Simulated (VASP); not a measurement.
# TlPF6 (R-3m) in VASP: dielectric tensor with PBEsol

Aim: the dielectric tensor of TlPF6 with PBEsol.

Everything below comes from runs of VASP 6.6.1. Logs are shortened: lines on timing, memory, paths and dates and some standing lists are left out, and cuts for length are marked.

### 1 The cell of the first run

It takes space group R-3m (No. 166, trigonal). Conventional cell: a = 5.312 Å, b = 5.312 Å, c = 14.274 Å, α = 90.00°, β = 90.00°, γ = 120.00°. Tl (site symmetry -3m) has 18 F at 3.03 to 3.74 Å and 6 P at 3.88 Å within 4.0 Å. P (site symmetry -3m) has 6 F at 1.62 Å within 2.2 Å. Within 2.2 Å of F (site symmetry m) lie 1 P at 1.62 Å.

### 2 Dielectric tensor, PBEsol

Input file INCAR:

```
SYSTEM = TlPF6
PREC = Accurate
ENCUT = 520
EDIFF = 1E-8
ISMEAR = 0
SIGMA = 0.01
LREAL = .FALSE.
LASPH = .TRUE.
NELM = 60
ALGO = Normal
ISIF = 2
LWAVE = .FALSE.
LCHARG = .FALSE.
GGA = PS
LEPSILON = .TRUE.
```

Input file KPOINTS:

```
regular mesh
0
G
  4 4 4
  0 0 0
```

Input file POSCAR:

```
TlPF6
1.0
    2.6559780000      1.5334300000      4.7581370000
   -2.6559780000      1.5334300000      4.7581370000
    0.0000000000     -3.0668590000      4.7581370000
Tl P F
1 1 6
Direct
    0.5000000000      0.5000000000      0.5000000000
    0.0000000000      0.0000000000      0.0000000000
    0.6467460000      0.0784920000      0.0784920000
    0.0784920000      0.0784920000      0.6467460000
    0.0784920000      0.6467460000      0.0784920000
    0.9215080000      0.3532540000      0.9215080000
    0.9215080000      0.9215080000      0.3532540000
    0.3532540000      0.9215080000      0.9215080000
```

Potentials or basis: VASP PAW PBE potentials, release 64 (Tl_d, P, F).

Launch:

```console
cat potpaw_PBE.64/Tl_d/POTCAR potpaw_PBE.64/P/POTCAR potpaw_PBE.64/F/POTCAR > POTCAR
mpirun -np 1 vasp_std > vasp.out
```

OUTCAR:

```text
SYSTEM = TlPF6
   PREC = Accurate
   ENCUT = 520
   EDIFF = 1E-8
   ISMEAR = 0
   LREAL = .FALSE.
   LASPH = .TRUE.
   NELM = 60
   ISIF = 2
   GGA = PS
   LEPSILON = .TRUE.

 ion  position               nearest neighbor table
   1  0.500  0.500  0.500-
   2  0.000  0.000  0.000-   4 1.62   7 1.62   5 1.62   6 1.62   3 1.62   8 1.62
   3  0.647  0.078  0.078-   2 1.62
   4  0.078  0.078  0.647-   2 1.62
   5  0.078  0.647  0.078-   2 1.62
   6  0.922  0.353  0.922-   2 1.62
   7  0.922  0.922  0.353-   2 1.62
   8  0.353  0.922  0.922-   2 1.62

  LATTYP: Found a trigonal (rhomboedric) cell.
 ALAT       =     5.6608739972
 COS(alpha) =     0.5597371850

  Lattice vectors:

 A1 = (   2.6559780000,   1.5334300000,   4.7581370000)
 A2 = (  -2.6559780000,   1.5334300000,   4.7581370000)
 A3 = (   0.0000000000,  -3.0668590000,   4.7581370000)

Analysis of symmetry for initial positions (statically):
=====================================================================
 Subroutine PRICEL returns:
 Original cell was already a primitive cell.

 Routine SETGRP: Setting up the symmetry group for a
 trigonal (rhombohedral) supercell.

 Subroutine GETGRP returns: Found 12 space group operations
 (whereof 12 operations were pure point group operations)
 out of a pool of 12 trial point group operations.

The static configuration has the point symmetry D_3d.

Analysis of symmetry for dynamics (positions and initial velocities):
=====================================================================
 Subroutine PRICEL returns:
 Original cell was already a primitive cell.

 Routine SETGRP: Setting up the symmetry group for a
 trigonal (rhombohedral) supercell.

 Subroutine GETGRP returns: Found 12 space group operations
 (whereof 12 operations were pure point group operations)
 out of a pool of 12 trial point group operations.

The dynamic configuration has the point symmetry D_3d.

 Subroutine INISYM returns: Found 12 space group operations
 (whereof 12 operations are pure point group operations),
 and found     1 'primitive' translations

----------------------------------------------------------------------------------------

                                     Primitive cell

  volume of cell :     116.2724

  direct lattice vectors                    reciprocal lattice vectors
     2.655978000  1.533430000  4.758137000     0.188254571  0.108688824  0.070055422
    -2.655978000  1.533430000  4.758137000    -0.188254571  0.108688824  0.070055422
     0.000000000 -3.066859000  4.758137000     0.000000000 -0.217377647  0.070055445

  length of vectors
     5.660873997  5.660873997  5.660873770     0.228387404  0.228387404  0.228387405

  position of ions in fractional coordinates (direct lattice)
     0.500000000  0.500000000  0.500000000
     0.000000000  0.000000000  0.000000000
     0.646746000  0.078492000  0.078492000
     0.078492000  0.078492000  0.646746000
     0.078492000  0.646746000  0.078492000
     0.921508000  0.353254000  0.921508000
     0.921508000  0.921508000  0.353254000
     0.353254000  0.921508000  0.921508000

  ion indices of the primitive-cell ions
   primitive index   ion index
                 1           1
                 2           2
                 3           3
                 4           4
                 5           5
                 6           6
                 7           7
                 8           8

----------------------------------------------------------------------------------------

 KPOINTS: regular mesh

Automatic generation of k-mesh.
 Grid dimensions read from file:
 generate k-points for:    4    4    4

 Generating k-lattice:

  Cartesian coordinates                     Fractional coordinates (reciprocal lattice)
     0.047063643  0.027172206  0.017513856     0.250000000  0.000000000  0.000000000
    -0.047063643  0.027172206  0.017513856     0.000000000  0.250000000  0.000000000
     0.000000000 -0.054344412  0.017513861     0.000000000  0.000000000  0.250000000

  Length of vectors
     0.057096851  0.057096851  0.057096851

  Shift w.r.t. Gamma in fractional coordinates (k-lattice)
     0.000000000  0.000000000  0.000000000

 Subroutine IBZKPT returns following result:
 ===========================================

 Found     13 irreducible k-points:

[... 46 lines left out ...]
   EMIN   =  10.00;   EMAX   =-10.00  energy-range for DOS
   EFERMI =   0.00;   METHOD = LEGACY
   ISMEAR =     0;   SIGMA  =   0.01  broadening in eV -4-tet -1-fermi 0-gaus
   EFERMI_NEDOS =   21; number of points for ismear=-14 and -15
   IALGO  =     38    algorithm
   IMIX   =      4    mixing-type and parameters
     AMIX     =   0.40;   BMIX     =  1.00
     AMIX_MAG =   1.60;   BMIX_MAG =  1.00
  volume/ion in A,a.u.               =      14.53        98.08
  Fermi-wavevector in a.u.,A,eV,Ry     =   1.313106  2.481410 23.459805  1.724247
  Thomas-Fermi vector in A             =   2.443452
   LORBIT       =      0    0 simple, 1 ext, 2 COOP (PROOUT), +10 PAW based schemes
   GGA     = PS    functional components
   LHFCALC =     F    Hartree Fock is set to
   AEXX    =    0.0000 exact exchange contribution
   IVDW    =     0    specifies the selected vdW correction
   LEPSILON=     T    determine dielectric tensor
   LRPA    =     F    only Hartree local field effects (RPA)
 non-spin polarized calculation
 Gauss-broadening in eV      SIGMA  =   0.01
  energy-cutoff  :      520.00
  volume of cell :      116.27
 maximum number of plane-waves:      3167
   NGX = 21   NGY = 21   NGZ = 21

--------------------------------------- Ionic step        1  -------------------------------------------

 number of electron      60.0000042 magnetization

 E-fermi :  -0.6214     XC(G=0):  -9.2072

 val. band max:       -0.6883060497   @ k =   0.5000   0.0000  -0.0000
 cond. band min:       5.1357103874   @ k =   0.5000   0.5000   0.5000
 fundamental gap:      5.8240164372
 Fermi energy:        -0.6214126754

 k-point     1 :       0.0000    0.0000    0.0000
  band No.  band energies     occupation
      1     -25.1069      2.00000
      2     -22.9153      2.00000
      3     -22.8762      2.00000
      4     -22.8762      2.00000
      5     -22.0104      2.00000
      6     -22.0104      2.00000
[... 496 lines left out ...]
     35      10.1804      0.00000
     36      11.7226      0.00000

  FORCE on cell =-STRESS in cart. coord.  units (eV):
  Direction    XX          YY          ZZ          XY          YZ          ZX
  --------------------------------------------------------------------------------------
  -------------------------------------------------------------------------------------
  Total        1.4281785      1.4281786      1.5340494      0.0000000      0.0000001      0.0000000
  in kB       19.6796130     19.6796143     21.1384622      0.0000000      0.0000015      0.0000000
  external PRESSURE =      20.1658965 kB  Pullay stress =       0.0000000 kB

 VOLUME and BASIS-vectors are now :
 -----------------------------------------------------------------------------
  energy-cutoff  :      520.00
  volume of cell :      116.27
      direct lattice vectors                 reciprocal lattice vectors
     2.655978000  1.533430000  4.758137000     0.188254571  0.108688824  0.070055422
    -2.655978000  1.533430000  4.758137000    -0.188254571  0.108688824  0.070055422
     0.000000000 -3.066859000  4.758137000     0.000000000 -0.217377647  0.070055445

 POSITION                                       TOTAL-FORCE (eV/Angst)
 -----------------------------------------------------------------------------------
      0.00000      0.00000      7.13721         0.000000     -0.000000      0.000000
      0.00000      0.00000      0.00000         0.000000     -0.000000      0.000000
      1.50927      0.87138      3.82426        -0.238825     -0.137886     -0.189886
      0.00000     -1.74275      3.82426         0.000000      0.275771     -0.189886
     -1.50927      0.87138      3.82426         0.238825     -0.137886     -0.189886
      1.50927     -0.87138     10.45015        -0.238825      0.137886      0.189886
      0.00000      1.74276     10.45015         0.000000     -0.275771      0.189886
     -1.50927     -0.87138     10.45015         0.238825      0.137886      0.189886
 -----------------------------------------------------------------------------------
    total drift:                               -0.000000     -0.000000      0.000000

  FREE ENERGIE OF THE ION-ELECTRON SYSTEM (eV)
  ---------------------------------------------------
  free  energy   TOTEN  =       -40.1453772630 eV

  energy  without entropy=      -40.1453772630  energy(sigma->0) =      -40.14537726

 HEAD OF MICROSCOPIC STATIC DIELECTRIC TENSOR (INDEPENDENT PARTICLE, excluding Hartree and local field effects)
 ------------------------------------------------------
           2.572735     0.000000     0.000000
          -0.000000     2.572735     0.000000
          -0.000000     0.000000     2.558738
 ------------------------------------------------------

 Free energy of the ion-electron system (eV)
  ---------------------------------------------------
  ---------------------------------------------------
  free energy    TOTEN  =        -0.45779306 eV

  energy without entropy =       -0.45779306

------------------------ aborting loop because EDIFF is reached ----------------------------------------

--------------------------------------- Ionic step        2  -------------------------------------------

------------------------ aborting loop because EDIFF is reached ----------------------------------------

--------------------------------------- Ionic step        3  -------------------------------------------

 Free energy of the ion-electron system (eV)
  ---------------------------------------------------
  ---------------------------------------------------
  free energy    TOTEN  =        -0.45951456 eV

  energy without entropy =       -0.45951456

------------------------ aborting loop because EDIFF is reached ----------------------------------------

 PIEZOELECTRIC TENSOR FIELD DIRECTION 3  (e Angst)
 -----------------------------------------------------------------------------
    -0.00031  0.00000 -0.00000           ( -0.00001  0.00000  0.00000)
     0.00000 -0.00031  0.00000           (  0.00000 -0.00001 -0.00000)
     0.00000  0.00000  0.00051           (  0.00000 -0.00000 -0.00001)

 PIEZOELECTRIC TENSOR FIELD DIRECTION 3  (C/m^2)
 -----------------------------------------------------------------------------
    -0.00004  0.00000 -0.00000
     0.00000 -0.00004  0.00000
     0.00000  0.00000  0.00007

 MACROSCOPIC STATIC DIELECTRIC TENSOR (including local field effects in DFT)
 ------------------------------------------------------
           2.293140     0.000000    -0.000000
           0.000000     2.293140     0.000000
           0.000000     0.000000     2.287422
 ------------------------------------------------------

 PIEZOELECTRIC TENSOR (including local field effects)  for field in x, y, z        (e  Angst)
          XX          YY          ZZ          XY          YZ          ZX
  --------------------------------------------------------------------------------
  x     0.00000     0.00000     0.00000     0.00000     0.00000     0.00000
  y     0.00000     0.00000     0.00000     0.00000     0.00000     0.00000
  z     0.00000     0.00000     0.00000     0.00000     0.00000     0.00000

 PIEZOELECTRIC TENSOR (including local field effects)  for field in x, y, z        (C/m^2)
          XX          YY          ZZ          XY          YZ          ZX
  --------------------------------------------------------------------------------
  x     0.00000     0.00000     0.00000     0.00000     0.00000     0.00000
  y     0.00000     0.00000     0.00000     0.00000     0.00000     0.00000
  z     0.00000     0.00000     0.00000     0.00000     0.00000     0.00000

 BORN EFFECTIVE CHARGES (including local field effects) (in |e|, cummulative output)
 ---------------------------------------------------------------------------------
 ion    1
    1     1.74226     0.00000     0.00000
    2     0.00000     1.74226     0.00000
    3     0.00000     0.00000     1.44170
 ion    2
    1     3.75156     0.00000     0.00000
    2     0.00000     3.75156     0.00000
    3     0.00000     0.00000     4.24170
 ion    3
    1    -0.94778    -0.05567    -0.29086
    2    -0.05567    -0.88349    -0.16793
    3    -0.29677    -0.17134    -0.94723
 ion    4
    1    -0.85135     0.00000     0.00000
    2     0.00000    -0.97992     0.33585
    3     0.00000     0.34268    -0.94723
 ion    5
    1    -0.94778     0.05567     0.29086
    2     0.05567    -0.88349    -0.16793
    3     0.29677    -0.17134    -0.94723
 ion    6
    1    -0.94778     0.05567     0.29086
    2     0.05567    -0.88349    -0.16793
    3     0.29677    -0.17134    -0.94723
 ion    7
    1    -0.85135     0.00000     0.00000
    2     0.00000    -0.97992     0.33585
    3     0.00000     0.34268    -0.94723
 ion    8
    1    -0.94778    -0.05567    -0.29086
    2    -0.05567    -0.88349    -0.16793
    3    -0.29677    -0.17134    -0.94723
```

Run time: 11 min. Hardware: 1 thread of AMD EPYC 7R43 (Zen 3), shared host; peak memory 0.43 GiB.

Results:

```
Band gap on the k mesh                  : 5.82 eV (least direct gap 6.26 eV)
Electronic dielectric tensor (diagonal) : 2.29
Born charges (mean of the diagonal)     : Tl +1.64; P +3.91; F -0.93 e
```

Levels at points of the mesh, in eV from the valence-band top:
```csv
k point,band 26,band 27,band 28,band 29,band 30,band 31,band 32,band 33,band 34,band 35
"(0.00, 0.00, 0.00)",-1.75,-1.36,-0.94,-0.94,-0.89,6.86,7.97,7.97,8.06,11.70
"(0.50, 0.00, 0.00)",-1.73,-1.17,-1.04,-0.94,0.00,6.30,7.34,7.78,9.32,11.12
"(0.50, 0.50, 0.00)",-1.79,-1.18,-1.09,-0.81,-0.49,6.85,7.21,7.74,8.92,12.08
"(0.50, 0.50, 0.50)",-1.77,-0.96,-0.82,-0.82,-0.43,5.82,7.94,7.94,8.73,10.87
```

Electronic dielectric tensor:
```
2.29 0.00 0.00
0.00 2.29 0.00
0.00 0.00 2.29
```

Born effective charge tensors (e):
atom 1, Tl
```
1.74 0.00 0.00
0.00 1.74 0.00
0.00 0.00 1.44
```
atom 2, P
```
3.75 0.00 0.00
0.00 3.75 0.00
0.00 0.00 4.24
```
atom 3, F
```
-0.95 -0.06 -0.29
-0.06 -0.88 -0.17
-0.30 -0.17 -0.95
```
atom 4, F
```
-0.85  0.00  0.00
 0.00 -0.98  0.34
 0.00  0.34 -0.95
```
atom 5, F
```
-0.95  0.06  0.29
 0.06 -0.88 -0.17
 0.30 -0.17 -0.95
```
atom 6, F
```
-0.95  0.06  0.29
 0.06 -0.88 -0.17
 0.30 -0.17 -0.95
```
atom 7, F
```
-0.85  0.00  0.00
 0.00 -0.98  0.34
 0.00  0.34 -0.95
```
atom 8, F
```
-0.95 -0.06 -0.29
-0.06 -0.88 -0.17
-0.30 -0.17 -0.95
```

Caveat: the PAW data sets were made with another functional, which shifts forces and pressure a little; spin-orbit coupling is left out, which moves the levels of the heavy elements. A k mesh can miss the band edges.
